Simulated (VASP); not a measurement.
# KNaICl (P4/mmm) in VASP: a series of runs

The runs below take KNaICl through single point, with PBEsol.

All numbers are computed with VASP 6.6.1; they aren't measurements. Logs are shortened: lines on timing, memory, paths and dates and some standing lists are left out, and cuts for length are marked.

### Step 1. The cell of the first run

The structure is tetragonal, space group P4/mmm (No. 123). Conventional cell: a = 4.375 Å, b = 4.375 Å, c = 6.819 Å, α = 90.00°, β = 90.00°, γ = 90.00°. K (site symmetry 4/mmm) has 4 Cl at 3.09 Å and 2 I at 3.41 Å within 4.1 Å. Within 4.1 Å of Na (site symmetry 4/mmm) lie 4 I at 3.09 Å and 2 Cl at 3.41 Å. Within 4.1 Å of I (site symmetry 4/mmm) lie 4 Na at 3.09 Å and 2 K at 3.41 Å. Within 4.1 Å of Cl (site symmetry 4/mmm) lie 4 K at 3.09 Å and 2 Na at 3.41 Å.

### Step 2. Single point, PBEsol (strain -0.030 along x and y, +0.000 along z)

INCAR reads:

```
  ALGO = Normal
  EDIFF = 1E-6
  ENCUT = 520
  GGA = PS
  ISIF = 2
  ISMEAR = 0
  LASPH = True
  LCHARG = False
  LREAL = False
  LWAVE = False
  NBANDS = 23
  NELM = 100
  PREC = Accurate
  SIGMA = 0.05
```

KPOINTS reads:

```
k-points
0
Gamma
  6 6 4
```

POSCAR reads:

```
KNaICl
1.0
    4.3750880000      0.0000000000      0.0000000000
    0.0000000000      4.3750880000      0.0000000000
    0.0000000000      0.0000000000      6.8190640000
K Na I Cl
1 1 1 1
Direct
    0.5000000000      0.5000000000      0.5000000000
    0.0000000000      0.0000000000      0.0000000000
    0.5000000000      0.5000000000      0.0000000000
    0.0000000000      0.0000000000      0.5000000000
```

Potentials or basis: VASP PAW PBE potentials, release 64 (K_sv, Na_pv, I, Cl).

The run is started by

```sh
cat potpaw_PBE.64/K_sv/POTCAR potpaw_PBE.64/Na_pv/POTCAR potpaw_PBE.64/I/POTCAR potpaw_PBE.64/Cl/POTCAR > POTCAR
mpirun -np 1 vasp_std > vasp.out
```

OUTCAR:

```text
EDIFF = 1E-6
   ENCUT = 520
   GGA = PS
   ISIF = 2
   ISMEAR = 0
   LASPH = True
   LREAL = False
   NELM = 100
   PREC = Accurate

 ion  position               nearest neighbor table
   1  0.500  0.500  0.500-   4 3.09   4 3.09   4 3.09   4 3.09   3 3.41   3 3.41
   2  0.000  0.000  0.000-   3 3.09   3 3.09   3 3.09   3 3.09
   3  0.500  0.500  0.000-   2 3.09   2 3.09   2 3.09   2 3.09   1 3.41   1 3.41
   4  0.000  0.000  0.500-   1 3.09   1 3.09   1 3.09   1 3.09

  LATTYP: Found a simple tetragonal cell.
 ALAT       =     4.3750880000
 C/A-ratio  =     1.5586118496

  Lattice vectors:

 A1 = (   4.3750880000,   0.0000000000,   0.0000000000)
 A2 = (   0.0000000000,   4.3750880000,   0.0000000000)
 A3 = (   0.0000000000,   0.0000000000,   6.8190640000)

Analysis of symmetry for initial positions (statically):
=====================================================================
 Subroutine PRICEL returns:
 Original cell was already a primitive cell.

 Routine SETGRP: Setting up the symmetry group for a
 simple tetragonal supercell.

 Subroutine GETGRP returns: Found 16 space group operations
 (whereof 16 operations were pure point group operations)
 out of a pool of 16 trial point group operations.

The static configuration has the point symmetry D_4h.

Analysis of symmetry for dynamics (positions and initial velocities):
=====================================================================
 Subroutine PRICEL returns:
 Original cell was already a primitive cell.

 Routine SETGRP: Setting up the symmetry group for a
 simple tetragonal supercell.

 Subroutine GETGRP returns: Found 16 space group operations
 (whereof 16 operations were pure point group operations)
 out of a pool of 16 trial point group operations.

The dynamic configuration has the point symmetry D_4h.

 Subroutine INISYM returns: Found 16 space group operations
 (whereof 16 operations are pure point group operations),
 and found     1 'primitive' translations

----------------------------------------------------------------------------------------

                                     Primitive cell

  volume of cell :     130.5264

  direct lattice vectors                    reciprocal lattice vectors
     4.375088000  0.000000000  0.000000000     0.228566831  0.000000000  0.000000000
     0.000000000  4.375088000  0.000000000     0.000000000  0.228566831  0.000000000
     0.000000000  0.000000000  6.819064000     0.000000000  0.000000000  0.146647692

  length of vectors
     4.375088000  4.375088000  6.819064000     0.228566831  0.228566831  0.146647692

  position of ions in fractional coordinates (direct lattice)
     0.500000000  0.500000000  0.500000000
     0.000000000  0.000000000  0.000000000
     0.500000000  0.500000000  0.000000000
     0.000000000  0.000000000  0.500000000

  ion indices of the primitive-cell ions
   primitive index   ion index
                 1           1
                 2           2
                 3           3
                 4           4

----------------------------------------------------------------------------------------

 KPOINTS: k-points

Automatic generation of k-mesh.
 Grid dimensions read from file:
 generate k-points for:    6    6    4

 Generating k-lattice:

  Cartesian coordinates                     Fractional coordinates (reciprocal lattice)
     0.038094472  0.000000000  0.000000000     0.166666667  0.000000000  0.000000000
     0.000000000  0.038094472  0.000000000     0.000000000  0.166666667  0.000000000
     0.000000000  0.000000000  0.036661923     0.000000000  0.000000000  0.250000000

  Length of vectors
     0.038094472  0.038094472  0.036661923

  Shift w.r.t. Gamma in fractional coordinates (k-lattice)
     0.000000000  0.000000000  0.000000000

 Subroutine IBZKPT returns following result:
 ===========================================

 Found     30 irreducible k-points:

 Following reciprocal coordinates:
            Coordinates               Weight
  0.000000  0.000000  0.000000      1.000000
  0.166667  0.000000  0.000000      4.000000
  0.333333  0.000000  0.000000      4.000000
  0.500000  0.000000  0.000000      2.000000
  0.166667  0.166667  0.000000      4.000000
  0.333333  0.166667  0.000000      8.000000
[... 16 lines left out ...]
  0.333333  0.000000  0.500000      4.000000
  0.500000  0.000000  0.500000      2.000000
 [... further k-points ...]
   k-points           NKPTS =     30   k-points in BZ     NKDIM =     30   number of bands    NBANDS=     23
   number of dos      NEDOS =    301   number of ions     NIONS =      4
   total plane-waves  NPLWV =  69984
   dimension x,y,z NGX =    36 NGY =   36 NGZ =   54
   dimension x,y,z NGXF=    72 NGYF=   72 NGZF=  108
   ions per type =               1   1   1   1
   NGX,Y,Z   is equivalent  to a cutoff of  13.68, 13.68, 13.16 a.u.
   NGXF,Y,Z  is equivalent  to a cutoff of  27.36, 27.36, 26.33 a.u.
 SYSTEM =  unknown system
   PREC   = accura    normal or accurate (medium, high low for compatibility)
   ISTART =      0    job   : 0-new  1-cont  2-samecut
   ICHARG =      2    charge: 1-file 2-atom 10-const
   ISPIN  =      1    spin polarized calculation?
   LNONCOLLINEAR =      F non collinear calculations
   LSORBIT =      F    spin-orbit coupling
   LASPH  =      T    aspherical Exc in radial PAW
   ENCUT  =  520.0 eV  38.22 Ry    6.18 a.u.   8.13  8.13 12.68*2*pi/ulx,y,z
   NELM   =    100;   NELMIN=  2; NELMDL= -5     # of ELM steps
   EDIFF  = 0.1E-05   stopping-criterion for ELM
   LREAL  =      F    real-space projection
   EDIFFG = 0.1E-04   stopping-criterion for IOM
   NSW    =      0    number of steps for IOM
   IBRION =     -1    ionic relax: 0-MD 1-quasi-New 2-CG
   NFREE  =      0    steps in history (QN), initial steepest desc. (CG)
   ISIF   =      2    stress and relaxation
   ISYM   =      2    0-nonsym 1-usesym 2-fastsym
   POTIM  = 0.5000    time-step for ionic-motion
   TEBEG  =    0.0;   TEEND  =   0.0 temperature during run
   PSTRESS=    0.0 pullay stress
   NELECT =      30.0000    total number of electrons
   NUPDOWN=      -1.0000    fix difference up-down
   EMIN   =  10.00;   EMAX   =-10.00  energy-range for DOS
   EFERMI =   0.00;   METHOD = LEGACY
   ISMEAR =     0;   SIGMA  =   0.05  broadening in eV -4-tet -1-fermi 0-gaus
   EFERMI_NEDOS =   21; number of points for ismear=-14 and -15
   IALGO  =     38    algorithm
   IMIX   =      4    mixing-type and parameters
     AMIX     =   0.40;   BMIX     =  1.00
     AMIX_MAG =   1.60;   BMIX_MAG =  1.00
  volume/ion in A,a.u.               =      32.63       220.21
  Fermi-wavevector in a.u.,A,eV,Ry     =   1.002803  1.895024 13.682218  1.005615
  Thomas-Fermi vector in A             =   2.135314
   LORBIT       =      0    0 simple, 1 ext, 2 COOP (PROOUT), +10 PAW based schemes
   GGA     = PS    functional components
   LHFCALC =     F    Hartree Fock is set to
   AEXX    =    0.0000 exact exchange contribution
   IVDW    =     0    specifies the selected vdW correction
   LEPSILON=     F    determine dielectric tensor
   LRPA    =     F    only Hartree local field effects (RPA)
 non-spin polarized calculation
 Gauss-broadening in eV      SIGMA  =   0.05
  energy-cutoff  :      520.00
  volume of cell :      130.53
 maximum number of plane-waves:      3548
 NGX is ok and might be reduce to    36
   NGX = 17   NGY = 17   NGZ = 25

 number of electron      30.0000010 magnetization

 Free energy of the ion-electron system (eV)
  ---------------------------------------------------
  ext. energy  EPLUGINS =         0.00000000
  ---------------------------------------------------
  free energy    TOTEN  =       -12.51103540 eV

  energy without entropy =      -12.51103540  energy(sigma->0) =      -12.51103540

 E-fermi :  -0.2651     XC(G=0):  -7.7526

 val. band max:       -0.4839301347   @ k =   0.5000   0.0000   0.0000
 cond. band min:       3.5464173179   @ k =   0.0000   0.0000   0.0000
 fundamental gap:      4.0303474526
 Fermi energy:        -0.2650704774

 k-point     1 :       0.0000    0.0000    0.0000
  band No.  band energies     occupation
      1     -27.9439      2.00000
      2     -22.5079      2.00000
      3     -22.5079      2.00000
      4     -22.5057      2.00000
      5     -12.8432      2.00000
      6     -11.6129      2.00000
[... 15 lines left out ...]
     22       8.0098      0.00000
     23       8.3769      0.00000

 k-point     2 :       0.1667    0.0000    0.0000
  band No.  band energies     occupation
      1     -27.9427      2.00000
      2     -22.5093      2.00000
      3     -22.5076      2.00000
      4     -22.5056      2.00000
      5     -12.8996      2.00000
      6     -11.6099      2.00000
[... 15 lines left out ...]
     22       8.2362      0.00000
     23       8.4901      0.00000

 k-point     3 :       0.3333    0.0000    0.0000
  band No.  band energies     occupation
      1     -27.9403      2.00000
      2     -22.5122      2.00000
      3     -22.5071      2.00000
      4     -22.5054      2.00000
      5     -13.0003      2.00000
      6     -11.6041      2.00000
[... 15 lines left out ...]
     22       8.3132      0.00000
     23       8.4432      0.00000

 k-point     4 :       0.5000    0.0000    0.0000
  band No.  band energies     occupation
      1     -27.9391      2.00000
      2     -22.5137      2.00000
      3     -22.5068      2.00000
      4     -22.5054      2.00000
      5     -13.0461      2.00000
      6     -11.6011      2.00000
[... 15 lines left out ...]
     22       8.4674      0.00000
     23       8.4854      0.00000

 k-point     5 :       0.1667    0.1667    0.0000
  band No.  band energies     occupation
      1     -27.9415      2.00000
      2     -22.5092      2.00000
      3     -22.5088      2.00000
      4     -22.5055      2.00000
      5     -12.9217      2.00000
      6     -11.6071      2.00000
[... 15 lines left out ...]
     22       8.3020      0.00000
     23       8.3626      0.00000

 k-point     6 :       0.3333    0.1667    0.0000
  band No.  band energies     occupation
      1     -27.9392      2.00000
      2     -22.5118      2.00000
      3     -22.5084      2.00000
      4     -22.5054      2.00000
      5     -12.9667      2.00000
      6     -11.6015      2.00000
[... 15 lines left out ...]
     22       8.8677      0.00000
     23       9.1565      0.00000

 k-point     7 :       0.5000    0.1667    0.0000
  band No.  band energies     occupation
      1     -27.9380      2.00000
      2     -22.5132      2.00000
      3     -22.5081      2.00000
      4     -22.5053      2.00000
      5     -12.9894      2.00000
      6     -11.5987      2.00000
[... 353 lines left out ...]
     22       8.3467      0.00000
     23       9.2882      0.00000

 k-point    21 :       0.0000    0.0000    0.5000
  band No.  band energies     occupation
      1     -27.9439      2.00000
      2     -22.5079      2.00000
      3     -22.5079      2.00000
      4     -22.5058      2.00000
      5     -12.8388      2.00000
      6     -11.8301      2.00000
[... 15 lines left out ...]
     22       8.7633      0.00000
     23       8.7862      0.00000

 k-point    22 :       0.1667    0.0000    0.5000
  band No.  band energies     occupation
      1     -27.9427      2.00000
      2     -22.5093      2.00000
      3     -22.5076      2.00000
      4     -22.5057      2.00000
      5     -12.8961      2.00000
      6     -11.8147      2.00000
[... 15 lines left out ...]
     22       8.6529      0.00000
     23       8.7306      0.00000

 k-point    23 :       0.3333    0.0000    0.5000
  band No.  band energies     occupation
      1     -27.9403      2.00000
      2     -22.5122      2.00000
      3     -22.5071      2.00000
      4     -22.5055      2.00000
      5     -12.9983      2.00000
      6     -11.7853      2.00000
[... 15 lines left out ...]
     22       8.5552      0.00000
     23       9.0087      0.00000

 k-point    24 :       0.5000    0.0000    0.5000
  band No.  band energies     occupation
      1     -27.9390      2.00000
      2     -22.5137      2.00000
      3     -22.5068      2.00000
      4     -22.5054      2.00000
      5     -13.0446      2.00000
      6     -11.7714      2.00000
[... 15 lines left out ...]
     22       8.9831      0.00000
     23       9.2147      0.00000

 [... further k-points ...]

------------------------ aborting loop because EDIFF is reached ----------------------------------------

  FORCE on cell =-STRESS in cart. coord.  units (eV):
  Direction    XX          YY          ZZ          XY          YZ          ZX
  --------------------------------------------------------------------------------------
  -------------------------------------------------------------------------------------
  Total        0.4660629      0.4660629     -0.3600658      0.0000000     -0.0000000     -0.0000000
  in kB        5.7208002      5.7208002     -4.4197138      0.0000000     -0.0000000     -0.0000000
  external PRESSURE =       2.3406288 kB  Pullay stress =       0.0000000 kB

 VOLUME and BASIS-vectors are now :
 -----------------------------------------------------------------------------
  energy-cutoff  :      520.00
  volume of cell :      130.53
      direct lattice vectors                 reciprocal lattice vectors
     4.375088000  0.000000000  0.000000000     0.228566831  0.000000000  0.000000000
     0.000000000  4.375088000  0.000000000     0.000000000  0.228566831  0.000000000
     0.000000000  0.000000000  6.819064000     0.000000000  0.000000000  0.146647692

 POSITION                                       TOTAL-FORCE (eV/Angst)
 -----------------------------------------------------------------------------------
      2.18754      2.18754      3.40953         0.000000      0.000000      0.000000
      0.00000      0.00000      0.00000         0.000000      0.000000      0.000000
      2.18754      2.18754      0.00000         0.000000      0.000000      0.000000
      0.00000      0.00000      3.40953         0.000000      0.000000      0.000000
 -----------------------------------------------------------------------------------
    total drift:                                0.000000      0.000000      0.000000

  FREE ENERGIE OF THE ION-ELECTRON SYSTEM (eV)
  ---------------------------------------------------
  free  energy   TOTEN  =       -12.5110354019 eV

  energy  without entropy=      -12.5110354019  energy(sigma->0) =      -12.51103540
```

Run time: 2.5 min. Hardware: 1 thread of Intel Xeon 8259CL, shared host; peak memory 0.31 GiB.

Results:

```yaml
Free_energy: -12.5110 eV
Pressure: 0.2 GPa
Band_gap_on_the_k_mesh: 4.03 eV (least direct gap 4.08 eV)
```

Stress tensor (GPa, compression positive):
```
 0.57  0.00  0.00
 0.00  0.57  0.00
 0.00  0.00 -0.44
```

Caveat: the cell differs from its parent crystal (strain -0.030 along x and y, +0.000 along z); the PAW data sets were made with another functional, which shifts forces and pressure a little; spin-orbit coupling is left out, which moves the levels of the heavy elements. A k mesh can miss the band edges.

### Step 3. Single point, PBEsol (strain -0.030 along x and y, +0.030 along z)

INCAR reads:

```
SYSTEM = KNaICl
ALGO = Normal
EDIFF = 1E-6
ENCUT = 520
GGA = PS
ISIF = 2
ISMEAR = 0
LASPH = .TRUE.
LCHARG = .FALSE.
LREAL = .FALSE.
LWAVE = .FALSE.
NBANDS = 23
NELM = 100
PREC = Accurate
SIGMA = 0.05
```

KPOINTS reads:

```
k-points
0
G
  6 6 4
  0 0 0
```

Changes to POSCAR since step 2:

```diff
@@ -4,3 +4,3 @@
     0.0000000000      4.3750880000      0.0000000000
-    0.0000000000      0.0000000000      6.8190640000
+    0.0000000000      0.0000000000      7.0236359200
 K Na I Cl
```

Potentials or basis: VASP PAW PBE potentials, release 64 (K_sv, Na_pv, I, Cl).

The run is started by

```sh
cat potpaw_PBE.64/K_sv/POTCAR potpaw_PBE.64/Na_pv/POTCAR potpaw_PBE.64/I/POTCAR potpaw_PBE.64/Cl/POTCAR > POTCAR
mpirun -np 1 vasp_std > vasp.out
```

Run time: 2.7 min. Hardware: 1 thread of Intel Xeon 8259CL, shared host; peak memory 0.31 GiB.

The run converged. Its results:

```yaml
Free_energy: -12.4933 eV
Pressure: -0.1 GPa
Band_gap_on_the_k_mesh: 3.97 eV (least direct gap 4.03 eV)
```

Stress tensor (GPa, compression positive):
```
 0.43  0.00  0.00
 0.00  0.43  0.00
 0.00  0.00 -1.01
```

Levels at points of the mesh, in eV from the valence-band top:
| k point | band 12 | band 13 | band 14 | band 15 | band 16 | band 17 | band 18 | band 19 |
| --- | --- | --- | --- | --- | --- | --- | --- | --- |
| (0.00, 0.00, 0.00) | -0.43 | -0.12 | -0.06 | -0.06 | 3.97 | 6.02 | 6.15 | 7.49 |
| (0.50, 0.00, 0.00) | -0.76 | -0.61 | -0.51 | 0.00 | 6.18 | 6.20 | 7.07 | 7.39 |
| (0.50, 0.50, 0.00) | -0.65 | -0.65 | -0.60 | -0.25 | 4.82 | 5.80 | 5.80 | 7.35 |
| (0.00, 0.00, 0.50) | -0.37 | -0.37 | -0.14 | -0.14 | 4.88 | 6.13 | 6.51 | 6.67 |
| (0.50, 0.00, 0.50) | -0.61 | -0.50 | -0.47 | -0.01 | 5.48 | 6.00 | 8.09 | 8.35 |
| (0.50, 0.50, 0.50) | -0.76 | -0.76 | -0.65 | -0.47 | 5.32 | 7.08 | 7.08 | 7.40 |

Caveat: the cell differs from its parent crystal (strain -0.030 along x and y, +0.030 along z); the PAW data sets were made with another functional, which shifts forces and pressure a little; spin-orbit coupling is left out, which moves the levels of the heavy elements.

(Part 1 of 2 ends here.)
